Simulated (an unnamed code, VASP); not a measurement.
# Cross-check of EuS between VASP and the unnamed code, part 2 of 2

One calculation is typed for both programs; each brings its own data sets and cutoff. How far apart do they land? The cell is taken from a series of VASP runs on this material, whose earlier steps may have relaxed, scaled or displaced it; both programs get it as it stands.

VASP 6.6.1 and the unnamed code.

So far: Starting point; VASP: relaxation of cell and atoms, LDA.

## 3. The unnamed code: relaxation of cell and atoms, LDA

Level of this step: the unnamed code beside VASP: Kohn-Sham DFT, plane waves, LDA (unnamed code).

The unnamed code runs on its default PAW (the set named soft_2) files.

The same cell, functional (in two slightly different forms), mesh and smearing now go to the unnamed code, which takes its cutoff from its data sets.

File input.yaml:

```yaml
crystal:
  lattice:
    - [0.0, 2.8282859347, 2.8282859347]
    - [2.8282859347, 0.0, 2.8282859347]
    - [2.8282859347, 2.8282859347, 0.0]
  atoms:
    - { symbol: Eu, position: [0.0, 0.0, 0.0], spin: 7.0 }
    - { symbol: S, position: [0.5, 0.5, 0.5] }
hamiltonian:
  xc: lda
  pseudopotentials: { kind: paw }
magnetization:
  spin_polarized: true
kpoints:
  mp_grid: { grid: [6, 6, 6] }
scf:
  occupations: { method: gaussian, width: 0.03 }
relax:
  f_tol: 0.01
  max_steps: 60
  cell: { stress_tol: 0.05 }
output:
  forces: true
  stress: true
```

The run is started by

```
$ dft run input.yaml --threads 4 --pin off --max-ram 9216MiB --backend cpu --events-out ev --progress --plain --runs-dir out
```

Numbers of over 12 decimals in the logs are rounded to 6 here.

The log of the run:

```text
Engine: dft, x86_64-unknown-linux-gnu
Pseudopotentials: kind: paw
Pseudopotential: Eu, paw, valence charge 17, recommended cutoff 420 eV (normal), Eu.paw
Pseudopotential: S, paw, valence charge 6, recommended cutoff 420 eV (normal), S.paw
Functional definition: SPW92
  exchange = slater_x
  correlation = pw_c
Crystal: 2 atoms, lattice volume = 45.248 Å³
Basis set: ecut = 420 eV, 893 PW (Γ)
Bands: 19, of which v1, the nominal top of the filled ones, is band 12 counted from 1 (11 counted from 0)
Symmetry: 48 space group operations
Space group: Fm-3m (ITA 225), of the structure as read, at distance tolerance 3.6e-5 Å
Magnetic group: BNS 225.116 (UNI 1618), of the structure as read, at distance tolerance 3.6e-5 Å
k-points: 16 of 216
Non-local potential: Eu, projectors of the file, l = 0: 3, l = 1: 2, l = 2: 2, l = 3: 3
Non-local potential: S, projectors of the file, l = 0: 2, l = 1: 2, l = 2: 2
PAW form: soft (Blöchl's): semilocal exchange-correlation on the pseudo side does not see the compensation charge
PAW frozen core: Eu, regenerated for the run's functional, and the local potential with it (the file was generated under x = pbe(κ = 0.804, μ = 0.219515), c = pbe(β = 0.066725))
PAW frozen core: S, regenerated for the run's functional, and the local potential with it (the file was generated under x = pbe(κ = 0.804, μ = 0.219515), c = pbe(β = 0.066725))
PAW one-centre angular grid: Eu, 590 points (default); XC on 64 Gauss nodes
PAW one-centre angular grid: S, 110 points (default); XC on 64 Gauss nodes
Initial density: superposition of atomic densities (chi_scale 0.1, normalization cell)
Starting moments: Σ|m| = 7 μB on 1 of 2 sites
Initial wavefunctions: pseudopotential atomic-orbital guess
Functional: x = slater, c = lda
iter 1 solved again at ethr=2.65e-3 eV; its pass at ethr=3.10e-3 eV (dr2=6.10e-1 eV) is discarded
SCF iter   1: F=—  HF=-9439.355443 eV  |F-HF|=—  |Δ(HF+E_count)|=         —  Δρ=3.36e-2 (↑3.36e-2 ↓2.35e-2)  dr2=6.09e-1  dr2_m=2.54e-1  M=6.694 μB ∫|m|=6.789 μB  β_m=0.30  ethr=2.65e-3  ⟨swp⟩=1.0  Hψ=3829  notcnv=0
Mixer restart at iter 1: flushing history
preconditioner: auto → none  [insulator: Δε(μ)=0.083 eV  Ē_g=12.027 eV  σ=0.030 eV  W_gap=0.77  n_scr=14 (ndim 8)  ℏωp=25.3 eV  f_vac=0.000  D(μ)=2.92/eV (n_scr^D=26)  ε∞_Penn≈5.4]
SCF iter   2: F=—  HF=-9439.374299 eV  |F-HF|=—  |Δ(HF+E_count)|=   1.89e-2  Δρ=2.01e-2 (↑2.01e-2 ↓1.52e-2)  dr2=1.05e-1  dr2_m=1.11e-1  M=6.694 μB ∫|m|=6.797 μB  β_m=0.43  ethr=2.65e-3  ⟨swp⟩=2.3  Hψ=1075  notcnv=0
SCF iter   3: F=—  HF=-9439.572002 eV  |F-HF|=—  |Δ(HF+E_count)|=   1.98e-1  Δρ=1.07e-2 (↑1.07e-2 ↓6.23e-3)  dr2=1.80e-2  dr2_m=2.68e-2  M=6.720 μB ∫|m|=6.831 μB  β_m=0.70  ethr=4.55e-4  ⟨swp⟩=2.8  Hψ=1353  notcnv=0  defer=5
SCF iter   4: F=—  HF=-9439.760485 eV  |F-HF|=—  |Δ(HF+E_count)|=         —  Δρ=2.80e-3 (↑2.80e-3 ↓2.16e-3)  dr2=3.29e-3  dr2_m=1.40e-3  M=6.823 μB ∫|m|=6.922 μB  β_m=0.70  ethr=7.83e-5  ⟨swp⟩=3.8  Hψ=1672  notcnv=0  defer=11
Mixer restart at iter 4: flushing history
SCF iter   5: F=—  HF=-9439.773490 eV  |F-HF|=—  |Δ(HF+E_count)|=   1.30e-2  Δρ=5.52e-3 (↑5.52e-3 ↓1.16e-3)  dr2=1.21e-2  dr2_m=3.52e-3  M=6.882 μB ∫|m|=6.980 μB  β_m=0.79  ethr=1.43e-5  ⟨swp⟩=2.8  Hψ=1266  notcnv=0  defer=12  recentre
SCF iter   6: F=—  HF=-9439.786005 eV  |F-HF|=—  |Δ(HF+E_count)|=   1.25e-2  Δρ=2.57e-3 (↑2.57e-3 ↓1.01e-3)  dr2=1.46e-3  dr2_m=1.06e-3  M=6.894 μB ∫|m|=6.989 μB  β_m=0.92  ethr=1.43e-5  ⟨swp⟩=3.0  Hψ=1346  notcnv=0  defer=12
SCF iter   7: F=—  HF=-9439.804524 eV  |F-HF|=—  |Δ(HF+E_count)|=   1.85e-2  Δρ=2.65e-3 (↑2.65e-3 ↓7.55e-4)  dr2=3.25e-3  dr2_m=6.22e-4  M=6.917 μB ∫|m|=7.019 μB  β_m=0.69  ethr=6.35e-6  ⟨swp⟩=2.9  Hψ=1488  notcnv=0  defer=13
SCF iter   8: F=—  HF=-9439.806486 eV  |F-HF|=—  |Δ(HF+E_count)|=   1.96e-3  Δρ=5.70e-4 (↑5.70e-4 ↓5.40e-4)  dr2=4.43e-5  dr2_m=1.20e-4  M=6.917 μB ∫|m|=7.022 μB  β_m=0.84  ethr=6.35e-6  ⟨swp⟩=2.4  Hψ=1305  notcnv=0  defer=13
SCF iter   9: F=—  HF=-9439.806702 eV  |F-HF|=—  |Δ(HF+E_count)|=   2.16e-4  Δρ=3.06e-4 (↑3.06e-4 ↓4.90e-5)  dr2=2.80e-5  dr2_m=1.17e-5  M=6.917 μB ∫|m|=7.020 μB  β_m=0.92  ethr=1.93e-7  ⟨swp⟩=2.1  Hψ=1137  notcnv=0  defer=13
SCF iter  10: F=—  HF=-9439.806746 eV  |F-HF|=—  |Δ(HF+E_count)|=   4.40e-5  Δρ=9.21e-5 (↑9.21e-5 ↓2.10e-5)  dr2=2.54e-6  dr2_m=9.80e-7  M=6.917 μB ∫|m|=7.019 μB  β_m=0.96  ethr=1.22e-7  ⟨swp⟩=2.0  Hψ=1103  notcnv=0  defer=13
SCF iter  11: F=—  HF=-9439.806751 eV  |F-HF|=—  |Δ(HF+E_count)|=   4.84e-6  Δρ=2.49e-5 (↑2.49e-5 ↓8.54e-6)  dr2=1.99e-7  dr2_m=8.28e-8  M=6.917 μB ∫|m|=7.019 μB  β_m=0.92  ethr=1.10e-8  ⟨swp⟩=2.0  Hψ=976  notcnv=0  defer=13
SCF iter  12: F=—  HF=-9439.806751 eV  |F-HF|=—  |Δ(HF+E_count)|=   3.24e-7  Δρ=2.53e-6 (↑2.53e-6 ↓2.41e-6)  dr2=8.64e-10  dr2_m=2.36e-9  M=6.917 μB ∫|m|=7.019 μB  β_m=0.96  ethr=8.64e-10  ⟨swp⟩=2.0  Hψ=977  notcnv=0  defer=13
SCF iter  13: F=-9439.806751 eV  HF=-9439.806751 eV  |F-HF|=1.89e-10  |Δ(HF+E_count)|=   5.85e-9  Δρ=5.54e-7 (↑5.54e-7 ↓4.79e-7)  dr2=3.49e-11  dr2_m=9.77e-11  M=6.917 μB ∫|m|=7.019 μB  ethr=3.76e-12  ⟨swp⟩=1.1  Hψ=1731  notcnv=0
SCF 1 converged in 13 iterations: F = -9439.806751 eV  dr2 = 3.49e-11
  greatest PAW one-centre occupation: 1.000 electrons in one spin orbital (limit 2), on the Eu atom at site 0 (counted from 0), in its partial waves of l = 0
relax step   1: F+E_penalty+E_count = -9439.80675092 eV  Δ(F+E_penalty+E_count) = +0.000e0 eV  max|allowed force component| = 2.017e-30 eV/Å  Δτ_max = 0.0000 Å  P = +0.075 GPa  Ω = 45.248 Å³  (13 SCF iters, dr2 threshold 1.00e-7 eV, accepted)
[...]
relax step   2: F+E_penalty+E_count = -9439.80671917 eV  Δ(F+E_penalty+E_count) = +3.174e-5 eV  max|allowed force component| = 3.123e-31 eV/Å  Δτ_max = 0.0000 Å  P = -0.064 GPa  Ω = 45.337 Å³  energy of the carried Pulay correction = -3.477e-5 eV  (7 SCF iters, dr2 threshold 1.41e-8 eV, accepted)
[...]
relax step   3: F+E_penalty+E_count = -9439.80674336 eV  Δ(F+E_penalty+E_count) = -2.418e-5 eV  max|allowed force component| = 4.766e-30 eV/Å  Δτ_max = 0.0000 Å  P = -0.000 GPa  Ω = 45.296 Å³  energy of the carried Pulay correction = -1.877e-5 eV  (6 SCF iters, dr2 threshold 1.02e-8 eV, accepted)
[...]
relax step   4: F+E_penalty+E_count = -9439.80674336 eV  Δ(F+E_penalty+E_count) = -9.095e-12 eV  max|allowed force component| = 6.245e-30 eV/Å  Δτ_max = 0.0000 Å  P = +0.000 GPa  Ω = 45.296 Å³  stress off target by 5.86e-5 GPa  SCF on the basis re-selected at this cell (its energy is not comparable with the rows above)  (7 SCF iters)
basis re-selected at this cell: Δ(F+E_penalty+E_count) = -9.095e-12 eV, ΔP = +0.000 GPa vs the last step (what re-selecting the basis moved, of the pressure what is left beyond the Pulay correction that the steps carried, after the strain that the cell walked since its last selection, with what the two solves' SCF thresholds leave and, on support functions, any second-order correction that the steps lacked; it is no  [...]
SCF converged after 7 iterations
Magnetization: 6.9167 μB (14.9583 up, 8.0417 down)
Absolute magnetization: 7.0191 μB (∫|ρ↑−ρ↓|, with the PAW one-centre terms)
Spin contamination: 0.0110 ħ² per cell (⟨S²⟩ above its minimum at these occupations)
Per-site moments (μB) at R_I (Å): [(6.633133, 1.167080), (-0.040509, 1.167080)]
Free energy (F): -9439.806743 eV
Harris-Foulkes:  -9439.806743 eV  (|F-HF|=3.64e-12)
Internal energy: -9439.805737 eV  (E = F + TS)
E sigma→0 (E₀):  -9439.806240 eV
Entropy (-TS):   -0.001007 eV (-0.503 meV/atom)
Fermi energy:    11.954067 eV
--- Per-component energies (eV) ---
  E_band       = 29.770603
  E_kinetic    = 468.104950
  E_local      = -1984.737123  (includes V_loc(G=0)·N_el)
  E_nonlocal   = 499.308478
  E_hartree    = 784.771935
  E_xc         = -276.890639
  E_vxc        = -296.590804  (∫ρ·V_xc dr)
  E_paw        = -6752.855060  (= ΣΔE_a)
  E_vpaw       = -225.858688  (= ΣTr[D̂ρ^β])
  E_aug_tail   = 0.000001  (compensation charges beyond the density's cutoff)
  E_ewald      = -2178.796365
  E_core_change = 1.288086  (= ΣΔE_core)
  E_smearing   = -0.001007  (= −TS)
  E_closure    = 0.000000  (closes the sum)
  Σ components = -9439.806743   (vs F -9439.806743, Δ=0.00e0)
--- Forces (eV/Å), atoms counted from 1 ---
  atom   1  Eu    -0.00000000     0.00000000    -0.00000000
  atom   2  S      0.00000000    -0.00000000     0.00000000
  max |Σ_I F_I| component: 1.06e-29 eV/Å
--- Stress (GPa, compression-positive) ---
        0.000059      -0.000000      -0.000000
       -0.000000       0.000059       0.000000
       -0.000000      -0.000000       0.000059
  P = ⅓ Tr σ = 0.0001 GPa (0.001 kbar)
--- Relaxed structure (3 steps of the walk, 3 accepted, 1 SCFs on fresh bases) ---
  F+E_penalty+E_count = -9439.80674336 eV   max|allowed force component| = 6.245e-30 eV/Å   (the final SCF, on the basis selected at the relaxed cell)
  cell:  # Å, volume = 45.2960 Å³
    - [0, 2.829285, 2.829285]
    - [2.829285, 0, 2.829285]
    - [2.829285, 2.829285, 0]
  atoms:
    - { symbol: Eu, position: [0, 0, 0] }
    - { symbol: S, position: [0.500000, 0.500000, 0.500000] }
```

The job ended after 2.9 s (4 threads of Intel Xeon at 2.60GHz (Ice Lake), shared host; peak memory 0.41 GiB).

## 4. Side by side

Known differences besides the potentials themselves: the two LDA forms differ slightly; both relaxations stop at a tolerance, which leaves soft axes loose, and VASP keeps its plane-wave basis; the cutoff is 420 eV in the unnamed code and 450 eV in VASP; the unnamed code makes its cores anew for this functional, VASP keeps those of its PBE data sets; VASP's log shows a relativistic correction to its local exchange, the unnamed code's none; the unnamed code adds a Pulay correction to the stress that steers its cell, VASP none; site moments are counted in spheres of each program's own size. Total energies have different zeros and are not compared.

Compared:

```
                                         quantity  unnamed  VASP  difference
                                      volume (Å³)   45.30  45.18     +0.26 %
edge a after relaxation, in the typed setting (Å)   4.001  3.998     +0.09 %
                                total moment (μB)    6.92   6.92        0.00
                               moment on Eu1 (μB)    6.63   6.54       +0.09
                                moment on S2 (μB)   -0.04  -0.06       +0.02
```

VASP's last cycles still show a density residual of 4e-03, so its state may not be settled. The walks stopped with 0.00 GPa left in the unnamed code and 0.02 GPa in VASP; each walk ends within a tolerance, so the volume difference is uncertain by about these residues over the bulk modulus, most in soft cells.

## 5. VASP: band structure, HSE06

With cell and atoms fixed, the geometry can't cause a difference; cores, projectors, grids and the points listed under the comparison can. The cell compared in this pair holds 53.17 Å³, against 45.25 Å³ for the pair before.

The run reads the wave functions of an earlier VASP run, which isn't shown here.

File INCAR:

```
SYSTEM = EuS
PREC = Accurate
ENCUT = 400
EDIFF = 1E-06
NELM = 100
ISMEAR = 0
SIGMA = 0.03
LREAL = .FALSE.
ALGO = Normal
LHFCALC = .TRUE.
AEXX = 0.25
GGA = PE
HFSCREEN = 0.2
LASPH = .TRUE.
NBANDS = 18
ISPIN = 2
MAGMOM = 7 0
LMAXMIX = 6
PRECFOCK = Fast
LORBIT = 11
LWAVE = .FALSE.
LCHARG = .FALSE.
KPAR = 4
```

File POSCAR:

```
EuS
1.0
    0.0000000000      2.9845000000      2.9845000000
    2.9845000000      0.0000000000      2.9845000000
    2.9845000000      2.9845000000      0.0000000000
Eu S
1 1
Direct
    0.0000000000      0.0000000000      0.0000000000
    0.5000000000      0.5000000000      0.5000000000
```

File KPOINTS:

```
Automatic mesh
0
Gamma
4 4 4
0 0 0
```

File KPOINTS_OPT:

```
Line mode
10
Line-mode
Reciprocal
  0.00000000   0.00000000   0.00000000 GAMMA
  0.50000000   0.00000000   0.50000000 X

  0.50000000   0.00000000   0.50000000 X
  0.50000000   0.25000000   0.75000000 W

  0.50000000   0.25000000   0.75000000 W
  0.37500000   0.37500000   0.75000000 K

  0.37500000   0.37500000   0.75000000 K
  0.00000000   0.00000000   0.00000000 GAMMA

  0.00000000   0.00000000   0.00000000 GAMMA
  0.50000000   0.50000000   0.50000000 L

  0.50000000   0.50000000   0.50000000 L
  0.62500000   0.25000000   0.62500000 U

  0.62500000   0.25000000   0.62500000 U
  0.50000000   0.25000000   0.75000000 W

  0.50000000   0.25000000   0.75000000 W
  0.50000000   0.50000000   0.50000000 L

  0.50000000   0.50000000   0.50000000 L
  0.37500000   0.37500000   0.75000000 K

  0.62500000   0.25000000   0.62500000 U
  0.50000000   0.00000000   0.50000000 X
```

PAW data sets: Eu and S (PBE family, release 64).

The run is started by

```
$ mpirun -np 4 vasp_std
```

The log of the run:

```text
[banner, memory and clock lines left out]
running    4 mpi-ranks, on    1 nodes
[...]
LDA part: xc-table for (Slater+PW92), standard interpolation
 found WAVECAR, reading the header
 POSCAR, INCAR and KPOINTS ok, starting setup
[...]
reading WAVECAR
 the WAVECAR file was read successfully
 initial charge from wavefunction
 entering main loop
       N       E                     dE             d eps       ncg     rms          rms(c)
DAV:   1    -0.322262797568E+02   -0.32226E+02   -0.38526E+00   846   0.409E+01    0.522E+00
DAV:   2    -0.319961846824E+02    0.23010E+00   -0.96802E-01   902   0.315E+01    0.518E+00
DAV:   3    -0.320276828667E+02   -0.31498E-01   -0.38709E-01   930   0.131E+01    0.510E+00
DAV:   4    -0.320256049530E+02    0.20779E-02   -0.68004E-02  1006   0.487E+00    0.318E+00
[...]
DAV:   8    -0.320278539447E+02    0.14070E-04   -0.99672E-05  1046   0.137E-01    0.517E-01
DAV:   9    -0.320278656400E+02   -0.11695E-04   -0.18351E-05  1078   0.481E-02    0.318E-01
DAV:  10    -0.320278651598E+02    0.48016E-06   -0.63303E-06   992   0.280E-02
   1 F= -.32027865E+02 E0= -.32027865E+02  d E =-.106843E-37  mag=     6.9994
 Start KPOINTS_OPT (optional k-point list driver)
k-point batch [1-8\100]
       N       E                     dE             ncg
DAV:   1     0.133554190173E+03   -0.18828E+04      712
DAV:   2    -0.102583544580E+04   -0.11594E+04      728
DAV:   3    -0.124844221420E+04   -0.22261E+03      910
DAV:   4    -0.127007305146E+04   -0.21631E+02     1040
[...]
DAV:  12    -0.127176066825E+04   -0.10672E-04      792
DAV:  13    -0.127176067017E+04   -0.19254E-05      776
DAV:  14    -0.127176067043E+04   -0.26033E-06      648
[...]
k-point batch [97-100\100]
       N       E                     dE             ncg
DAV:   1     0.280320867922E+04   -0.26351E+04      344
DAV:   2     0.227423937718E+04   -0.52897E+03      374
DAV:   3     0.217017006573E+04   -0.10407E+03      442
DAV:   4     0.215389819927E+04   -0.16272E+02      540
[...]
DAV:  12     0.215187355002E+04   -0.74567E-05      344
DAV:  13     0.215187354816E+04   -0.18634E-05      320
DAV:  14     0.215187354785E+04   -0.30553E-06      296
```

Hardware: 4 MPI ranks of AMD EPYC 7R43 (Zen 3), shared host.

Parts of OUTCAR (step 5):

```text
 POSITION                                       TOTAL-FORCE (eV/Angst)
 -----------------------------------------------------------------------------------
      0.00000      0.00000      0.00000        -0.000000     -0.000000     -0.000000
      2.98450      2.98450      2.98450         0.000000      0.000000      0.000000
 -----------------------------------------------------------------------------------
    total drift:                                0.000001      0.000015     -0.000015

  FREE ENERGIE OF THE ION-ELECTRON SYSTEM (eV)
  ---------------------------------------------------
  free  energy   TOTEN  =       -32.0278651598 eV

  energy  without entropy=      -32.0278651598  energy(sigma->0) =      -32.02786516

 magnetization (x)
# of ion       s       p       d       f       tot
--------------------------------------------------
    1       -0.014  -0.107   0.039   6.801   6.719
    2       -0.006  -0.051   0.000   0.000  -0.057
--------------------------------------------------
tot         -0.020  -0.158   0.039   6.801   6.661

[... 3 further parts left out ...]
[key lines of the parts left out:]
E-fermi :   3.5327
```

The k-mesh is coarse for exact exchange; levels may shift by about 0.1 eV on a finer one.

## 6. The unnamed code: band structure, HSE06

The same cell, functional, mesh and smearing now go to the unnamed code, which takes its cutoff from its data sets.

The cell is taken from a series of VASP runs on this material, whose earlier steps may have relaxed, scaled or displaced it; both programs get it as it stands.

File input.yaml:

```yaml
crystal:
  lattice:
    - [0.0, 2.9845, 2.9845]
    - [2.9845, 0.0, 2.9845]
    - [2.9845, 2.9845, 0.0]
  atoms:
    - { symbol: Eu, position: [0.0, 0.0, 0.0], spin: 7.0 }
    - { symbol: S, position: [0.5, 0.5, 0.5] }
hamiltonian:
  xc: { exchange: pbe, correlation: pbe, exx: { coeff: 0.25, omega: 0.2 } }
  pseudopotentials: { kind: paw }
magnetization:
  spin_polarized: true
kpoints:
  mp_grid: { grid: [4, 4, 4] }
  band_path:
    path:
      - [0.0, 0.0, 0.0]
      - [0.5, 0.0, 0.5]
      - [0.5, 0.22222, 0.72222]
      - [0.40278, 0.34722, 0.75]
      - [0.125, 0.125, 0.25]
      - [0.27778, 0.27778, 0.27778]
      - [0.55556, 0.38889, 0.55556]
      - [0.58333, 0.25, 0.66667]
      - [0.5, 0.30556, 0.69444]
      - [0.48611, 0.48611, 0.52778]
      - [0.625, 0.25, 0.625]
      - [0.5, 0.0, 0.5]
    npoints: 1
scf:
  occupations: { method: gaussian, width: 0.03 }
  n_extra_bands: 12
output:
  forces: true
  stress: true
  eigenvalues: true
  write_density: true
  write_potential: true
  elf: true
  volumetric_format: npy
```

The run is started by

```
$ dft run input.yaml --threads 4 --pin off --max-ram 9216MiB --backend cpu --events-out ev --progress --plain --runs-dir out
```

The log of the run:

```text
[...]
k-point 0 ↑: bands = [... 8 lower, 8.4362, 8.5884, 8.5884, 8.5884, 9.1053, 9.1053, 9.1053, 11.6459, ... 8 higher]
  k-point 1 ↑: bands = [... 8 lower, 8.4561, 8.5194, 8.5194, 8.5896, 8.6799, 8.7104, 8.7104, 12.2588, ... 8 higher]
  k-point 2 ↑: bands = [... 8 lower, 8.4514, 8.4610, 8.4610, 8.5562, 8.5562, 8.5846, 8.5908, 13.6606, ... 8 higher]
  k-point 7 ↓: bands = [... 8 lower, 13.1065, 13.1065, 15.2843, 16.0046, 17.3268, 18.5673, 18.5673, 19.0521, ... 8 higher]
[key lines of the parts left out:]
Magnetization: 7.0000 μB (15.0000 up, 8.0000 down)
Free energy (F): -9675.968739 eV
Fermi energy:    9.484944 eV
P = ⅓ Tr σ = 0.2282 GPa (2.282 kbar)
```

Run time: 38 s. Hardware: 4 threads; peak memory 0.78 GiB.

## 7. Differences

What differs besides the data sets and the points named for the pairs above, as far as they apply: exact exchange at q = 0 is treated differently, which shows on coarse meshes; VASP keeps PBE cores, the unnamed code makes them for the functional; the cutoff is 420 eV in the unnamed code and 400 eV in VASP; VASP takes a coarser grid for exact exchange (PRECFOCK = Fast). Total energies have different zeros and are not compared.

Compared:

```
          quantity  unnamed  VASP  difference
 total moment (μB)    7.00   7.00        0.00
moment on Eu1 (μB)    6.89   6.72       +0.17
 moment on S2 (μB)   -0.06  -0.06        0.00
```

## 8. What came out

- difference in volume (relaxation of cell and atoms, LDA): 0.26 %
- difference in total moment (band structure, HSE06): 6.0e-4 μB

What this shows: The difference in volume is 0.26 % (relaxation of cell and atoms, LDA), within the 1.2 % picked in this series as the mark of a large difference, as far as the stopping tolerances let one tell. How closely two codes agree says nothing of how well the functional describes the real material.

[Lines on the potential files, build, host, timing and source positions are cut from VASP's logs without a mark.]

[Logs are printed without paths, hosts, clocks, repeated set-up lines and the standing remarks that a program may print on its own settings, such as how far it seeks lower states.]

[Hosts, paths, dates, database ids (printed as entryN), source tags and the programs' standing remarks are cut or masked in the printed files.]
